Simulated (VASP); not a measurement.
# YZn (Pm-3m) in VASP: a series of runs, part 2 of 2

VASP 6.6.1. The steps go on from the part before.

### Step 4. Single point, PBEsol

The input, INCAR:

```
ALGO = Normal
EDIFF = 1E-6
ENCUT = 520
GGA = PS
ISIF = 2
ISMEAR = 0
LASPH = T
LCHARG = F
LREAL = F
LWAVE = F
NELM = 80
PREC = Accurate
SIGMA = 0.02
```

The input, KPOINTS:

```
k-points
0
Gamma
  8 8 8
```

The input, POSCAR:

```
YZn
3.56
    1.000000000000      0.000000000000      0.000000000000
    0.000000000000      1.000000000000      0.000000000000
    0.000000000000      0.000000000000      1.000000000000
Y Zn
1 1
Direct
    0.0000000000      0.0000000000      0.0000000000
    0.5000000000      0.5000000000      0.5000000000
```

Potentials or basis: VASP PAW PBE potentials, release 54 (Y_sv, Zn).

Command:

```sh
$ cat potpaw_PBE.54/Y_sv/POTCAR potpaw_PBE.54/Zn/POTCAR > POTCAR
$ mpirun -np 1 vasp_std > vasp.out
```

OUTCAR:

```text
EDIFF = 1E-6
   ENCUT = 520
   GGA = PS
   ISIF = 2
   ISMEAR = 0
   LASPH = T
   LREAL = F
   NELM = 80
   PREC = Accurate

 ion  position               nearest neighbor table
   1  0.000  0.000  0.000-   2 3.08   2 3.08   2 3.08   2 3.08   2 3.08   2 3.08   2 3.08   2 3.08

   2  0.500  0.500  0.500-   1 3.08   1 3.08   1 3.08   1 3.08   1 3.08   1 3.08   1 3.08   1 3.08

  LATTYP: Found a simple cubic cell.
 ALAT       =     3.5600000000

  Lattice vectors:

 A1 = (   3.5600000000,   0.0000000000,   0.0000000000)
 A2 = (   0.0000000000,   3.5600000000,   0.0000000000)
 A3 = (   0.0000000000,   0.0000000000,   3.5600000000)

Analysis of symmetry for initial positions (statically):
=====================================================================
 Subroutine PRICEL returns:
 Original cell was already a primitive cell.

 Routine SETGRP: Setting up the symmetry group for a
 simple cubic supercell.

 Subroutine GETGRP returns: Found 48 space group operations
 (whereof 48 operations were pure point group operations)
 out of a pool of 48 trial point group operations.

The static configuration has the point symmetry O_h .

Analysis of symmetry for dynamics (positions and initial velocities):
=====================================================================
 Subroutine PRICEL returns:
 Original cell was already a primitive cell.

 Routine SETGRP: Setting up the symmetry group for a
 simple cubic supercell.

 Subroutine GETGRP returns: Found 48 space group operations
 (whereof 48 operations were pure point group operations)
 out of a pool of 48 trial point group operations.

The dynamic configuration has the point symmetry O_h .

 Subroutine INISYM returns: Found 48 space group operations
 (whereof 48 operations are pure point group operations),
 and found     1 'primitive' translations

----------------------------------------------------------------------------------------

                                     Primitive cell

  volume of cell :      45.1180

  direct lattice vectors                    reciprocal lattice vectors
     3.560000000  0.000000000  0.000000000     0.280898876  0.000000000  0.000000000
     0.000000000  3.560000000  0.000000000     0.000000000  0.280898876  0.000000000
     0.000000000  0.000000000  3.560000000     0.000000000  0.000000000  0.280898876

  length of vectors
     3.560000000  3.560000000  3.560000000     0.280898876  0.280898876  0.280898876

  position of ions in fractional coordinates (direct lattice)
     0.000000000  0.000000000  0.000000000
     0.500000000  0.500000000  0.500000000

  ion indices of the primitive-cell ions
   primitive index   ion index
                 1           1
                 2           2

----------------------------------------------------------------------------------------

 KPOINTS: k-points

Automatic generation of k-mesh.
 Grid dimensions read from file:
 generate k-points for:    8    8    8

 Generating k-lattice:

  Cartesian coordinates                     Fractional coordinates (reciprocal lattice)
     0.035112360  0.000000000  0.000000000     0.125000000  0.000000000  0.000000000
     0.000000000  0.035112360  0.000000000     0.000000000  0.125000000  0.000000000
     0.000000000  0.000000000  0.035112360     0.000000000  0.000000000  0.125000000

  Length of vectors
     0.035112360  0.035112360  0.035112360

  Shift w.r.t. Gamma in fractional coordinates (k-lattice)
[... 40 lines left out ...]
   NGX,Y,Z   is equivalent  to a cutoff of  13.08, 13.08, 13.08 a.u.
   NGXF,Y,Z  is equivalent  to a cutoff of  26.15, 26.15, 26.15 a.u.
 SYSTEM =  unknown system
   PREC   = accura    normal or accurate (medium, high low for compatibility)
   ISTART =      0    job   : 0-new  1-cont  2-samecut
   ICHARG =      2    charge: 1-file 2-atom 10-const
   ISPIN  =      1    spin polarized calculation?
   LNONCOLLINEAR =      F non collinear calculations
   LSORBIT =      F    spin-orbit coupling
   LASPH  =      T    aspherical Exc in radial PAW
   ENCUT  =  520.0 eV  38.22 Ry    6.18 a.u.   6.62  6.62  6.62*2*pi/ulx,y,z
   NELM   =     80;   NELMIN=  2; NELMDL= -5     # of ELM steps
   EDIFF  = 0.1E-05   stopping-criterion for ELM
   LREAL  =      F    real-space projection
   EDIFFG = 0.1E-04   stopping-criterion for IOM
   NSW    =      0    number of steps for IOM
   IBRION =     -1    ionic relax: 0-MD 1-quasi-New 2-CG
   NFREE  =      0    steps in history (QN), initial steepest desc. (CG)
   ISIF   =      2    stress and relaxation
   ISYM   =      2    0-nonsym 1-usesym 2-fastsym
   POTIM  = 0.5000    time-step for ionic-motion
   TEBEG  =    0.0;   TEEND  =   0.0 temperature during run
   PSTRESS=    0.0 pullay stress
   NELECT =      23.0000    total number of electrons
   NUPDOWN=      -1.0000    fix difference up-down
   EMIN   =  10.00;   EMAX   =-10.00  energy-range for DOS
   EFERMI =   0.00;   METHOD = LEGACY
   ISMEAR =     0;   SIGMA  =   0.02  broadening in eV -4-tet -1-fermi 0-gaus
   EFERMI_NEDOS =   21; number of points for ismear=-14 and -15
   IALGO  =     38    algorithm
   IMIX   =      4    mixing-type and parameters
     AMIX     =   0.40;   BMIX     =  1.00
     AMIX_MAG =   1.60;   BMIX_MAG =  1.00
  volume/ion in A,a.u.               =      22.56       152.24
  Fermi-wavevector in a.u.,A,eV,Ry     =   1.307778  2.471343 23.269826  1.710284
  Thomas-Fermi vector in A             =   2.438490
   LORBIT       =      0    0 simple, 1 ext, 2 COOP (PROOUT), +10 PAW based schemes
   GGA     = PS    functional components
   LHFCALC =     F    Hartree Fock is set to
   AEXX    =    0.0000 exact exchange contribution
   IVDW    =     0    specifies the selected vdW correction
   LEPSILON=     F    determine dielectric tensor
   LRPA    =     F    only Hartree local field effects (RPA)
 non-spin polarized calculation
 Gauss-broadening in eV      SIGMA  =   0.02
  energy-cutoff  :      520.00
  volume of cell :       45.12
 maximum number of plane-waves:      1235
 NGX is ok and might be reduce to    28
   NGX = 13   NGY = 13   NGZ = 13

 number of electron      23.0000004 magnetization

 Free energy of the ion-electron system (eV)
  ---------------------------------------------------
  ext. energy  EPLUGINS =         0.00000000
  ---------------------------------------------------
  free energy    TOTEN  =        -9.11360799 eV

  energy without entropy =       -9.11270018  energy(sigma->0) =       -9.11315408

 E-fermi :   3.1193     XC(G=0): -10.5303

 val. band max:        3.1140106179   @ k =   0.1250   0.1250   0.1250
 cond. band min:       3.1322253535   @ k =   0.5000   0.3750   0.0000
 fundamental gap:      0.0182147356
 Fermi energy:         3.1193135373

 k-point     1 :       0.0000    0.0000    0.0000
  band No.  band energies     occupation
      1     -39.4969      2.00000
      2     -19.3679      2.00000
      3     -19.3679      2.00000
      4     -19.3679      2.00000
      5      -3.9798      2.00000
      6      -3.9798      2.00000
      7      -3.9778      2.00000
      8      -3.7837      2.00000
      9      -3.7837      2.00000
     10      -3.7837      2.00000
     11       3.0509      2.00000
     12       3.0509      2.00000
     13       7.4092      0.00000
     14       7.4092      0.00000
[... 401 lines left out ...]
      2     -19.6695      2.00000
      3     -19.6145      2.00000
      4     -19.3576      2.00000
      5      -3.9617      2.00000
      6      -3.8729      2.00000
      7      -3.8652      2.00000
      8      -3.8584      2.00000
      9      -3.6685      2.00000
     10      -0.7807      2.00000
     11       1.9183      2.00000
     12       2.7457      2.00000
     13       4.1110      0.00000
     14       6.0312      0.00000
     15       6.1414      0.00000

 [... further k-points ...]

------------------------ aborting loop because EDIFF is reached ----------------------------------------

  FORCE on cell =-STRESS in cart. coord.  units (eV):
  Direction    XX          YY          ZZ          XY          YZ          ZX
  --------------------------------------------------------------------------------------
  -------------------------------------------------------------------------------------
  Total       -0.5655586     -0.5655586     -0.5655586      0.0000000      0.0000000      0.0000000
  in kB      -20.0834427    -20.0834427    -20.0834427      0.0000000      0.0000000      0.0000000
  external PRESSURE =     -20.0834427 kB  Pullay stress =       0.0000000 kB

 VOLUME and BASIS-vectors are now :
 -----------------------------------------------------------------------------
  energy-cutoff  :      520.00
  volume of cell :       45.12
      direct lattice vectors                 reciprocal lattice vectors
     3.560000000  0.000000000  0.000000000     0.280898876  0.000000000  0.000000000
     0.000000000  3.560000000  0.000000000     0.000000000  0.280898876  0.000000000
     0.000000000  0.000000000  3.560000000     0.000000000  0.000000000  0.280898876

 POSITION                                       TOTAL-FORCE (eV/Angst)
 -----------------------------------------------------------------------------------
      0.00000      0.00000      0.00000         0.000000      0.000000      0.000000
      1.78000      1.78000      1.78000         0.000000      0.000000      0.000000
 -----------------------------------------------------------------------------------
    total drift:                                0.000000      0.000000      0.000000

  FREE ENERGIE OF THE ION-ELECTRON SYSTEM (eV)
  ---------------------------------------------------
  free  energy   TOTEN  =        -9.1136079872 eV

  energy  without entropy=       -9.1127001750  energy(sigma->0) =       -9.11315408
```

stdout:

```text
POSCAR found type information on POSCAR Y Zn
 POSCAR found :  2 types and       2 ions
 scaLAPACK will be used
 -----------------------------------------------------------------------------
|                                                                             |
|                                                                             |
|     You enforced a specific xc type in the INCAR file but a different       |
|     I HOPE YOU KNOW WHAT YOU ARE DOING!                                     |
|                                                                             |
 -----------------------------------------------------------------------------

 LDA part: xc-table for (Slater+PW92), standard interpolation
 POSCAR, INCAR and KPOINTS ok, starting setup
 FFT: planning ... GRIDC
 FFT: planning ... GRID_SOFT
 FFT: planning ... GRID
 WAVECAR not read
 entering main loop
```

It took 33 s on 1 thread of Intel Xeon Platinum 8488C (Sapphire Rapids), shared host; peak memory 0.18 GiB.

What came out:

| Quantity | Value |
| --- | --- |
| Free energy | -9.1136 eV |
| Pressure | -2.0 GPa |
| Band gap on the k mesh | none (metal or under the smearing width) |

Caveat: the PAW data sets were made with another functional, which shifts forces and pressure a little.

### Step 5. Single point, PBEsol

The input, run.py:

```python
from ase.calculators.vasp import Vasp
from ase.dft.bandgap import bandgap
from ase.spacegroup import crystal

atoms = crystal(
    ['Y', 'Zn'],
    basis=[[0.0, 0.0, 0.0], [0.5, 0.5, 0.5]],
    spacegroup=221,
    setting=1,
    cellpar=[3.56, 3.56, 3.56, 90.0, 90.0, 90.0],
    primitive_cell=True,
)
calc = Vasp(
    directory='calc',
    xc='pbesol',
    pp='PBE',
    setups='recommended',
    pp_version='54',
    prec='Accurate',
    encut=520,
    ediff=1e-06,
    ismear=0,
    sigma=0.02,
    lreal=False,
    lasph=True,
    nelm=80,
    algo='Normal',
    isif=2,
    lwave=False,
    lcharg=False,
    kpts=[8, 8, 8],
    gamma=True,
    nbands=18,
)
atoms.calc = calc

print('energy (eV):', atoms.get_potential_energy())
print('free energy (eV):', atoms.get_potential_energy(force_consistent=True))
print('forces (eV/A):')
print(atoms.get_forces())
print('stress (eV/A^3, Voigt):', atoms.get_stress())
print('Fermi level (eV):', calc.get_fermi_level())
gap, top, bottom = bandgap(calc)
print('band gap (eV):', gap, 'from (spin, k, band)', top, 'to', bottom)
```

Command:

```sh
$ python run.py
```

It took 25 s on 1 thread of Intel Xeon Platinum 8488C (Sapphire Rapids), shared host; peak memory 0.18 GiB.

It converged, with:

```
Free energy            : -9.1136 eV
Pressure               : -2.0 GPa
Band gap on the k mesh : none (metal or under the smearing width)
```

Levels at points of the mesh, in eV from the Fermi level:
```
           k point  band 10  band 11  band 12  band 13  band 14  band 15
(0.00, 0.00, 0.00)    -6.90    -0.07    -0.07     4.29     4.29     4.29
(0.50, 0.00, 0.00)    -4.11    -3.43     0.38     1.41     1.41     4.42
(0.50, 0.50, 0.00)    -3.99    -0.19    -0.19     0.14     2.80     2.80
(0.50, 0.50, 0.50)    -1.92    -1.92    -1.92    -0.50     5.21     5.21
```

Caveat: the PAW data sets were made with another functional, which shifts forces and pressure a little.

### Step 6. For comparison

An earlier run on the cell as given: functional PBE; potentials or basis VASP PAW PBE potentials, release 64 (Y_sv, Zn); cutoff 520 eV; k mesh 8 × 8 × 8; occupations fermi-dirac, width 0.05 eV; no spin polarisation.

* Pressure: 1.0 GPa
* Band gap on the k mesh: none (metal or under the smearing width)
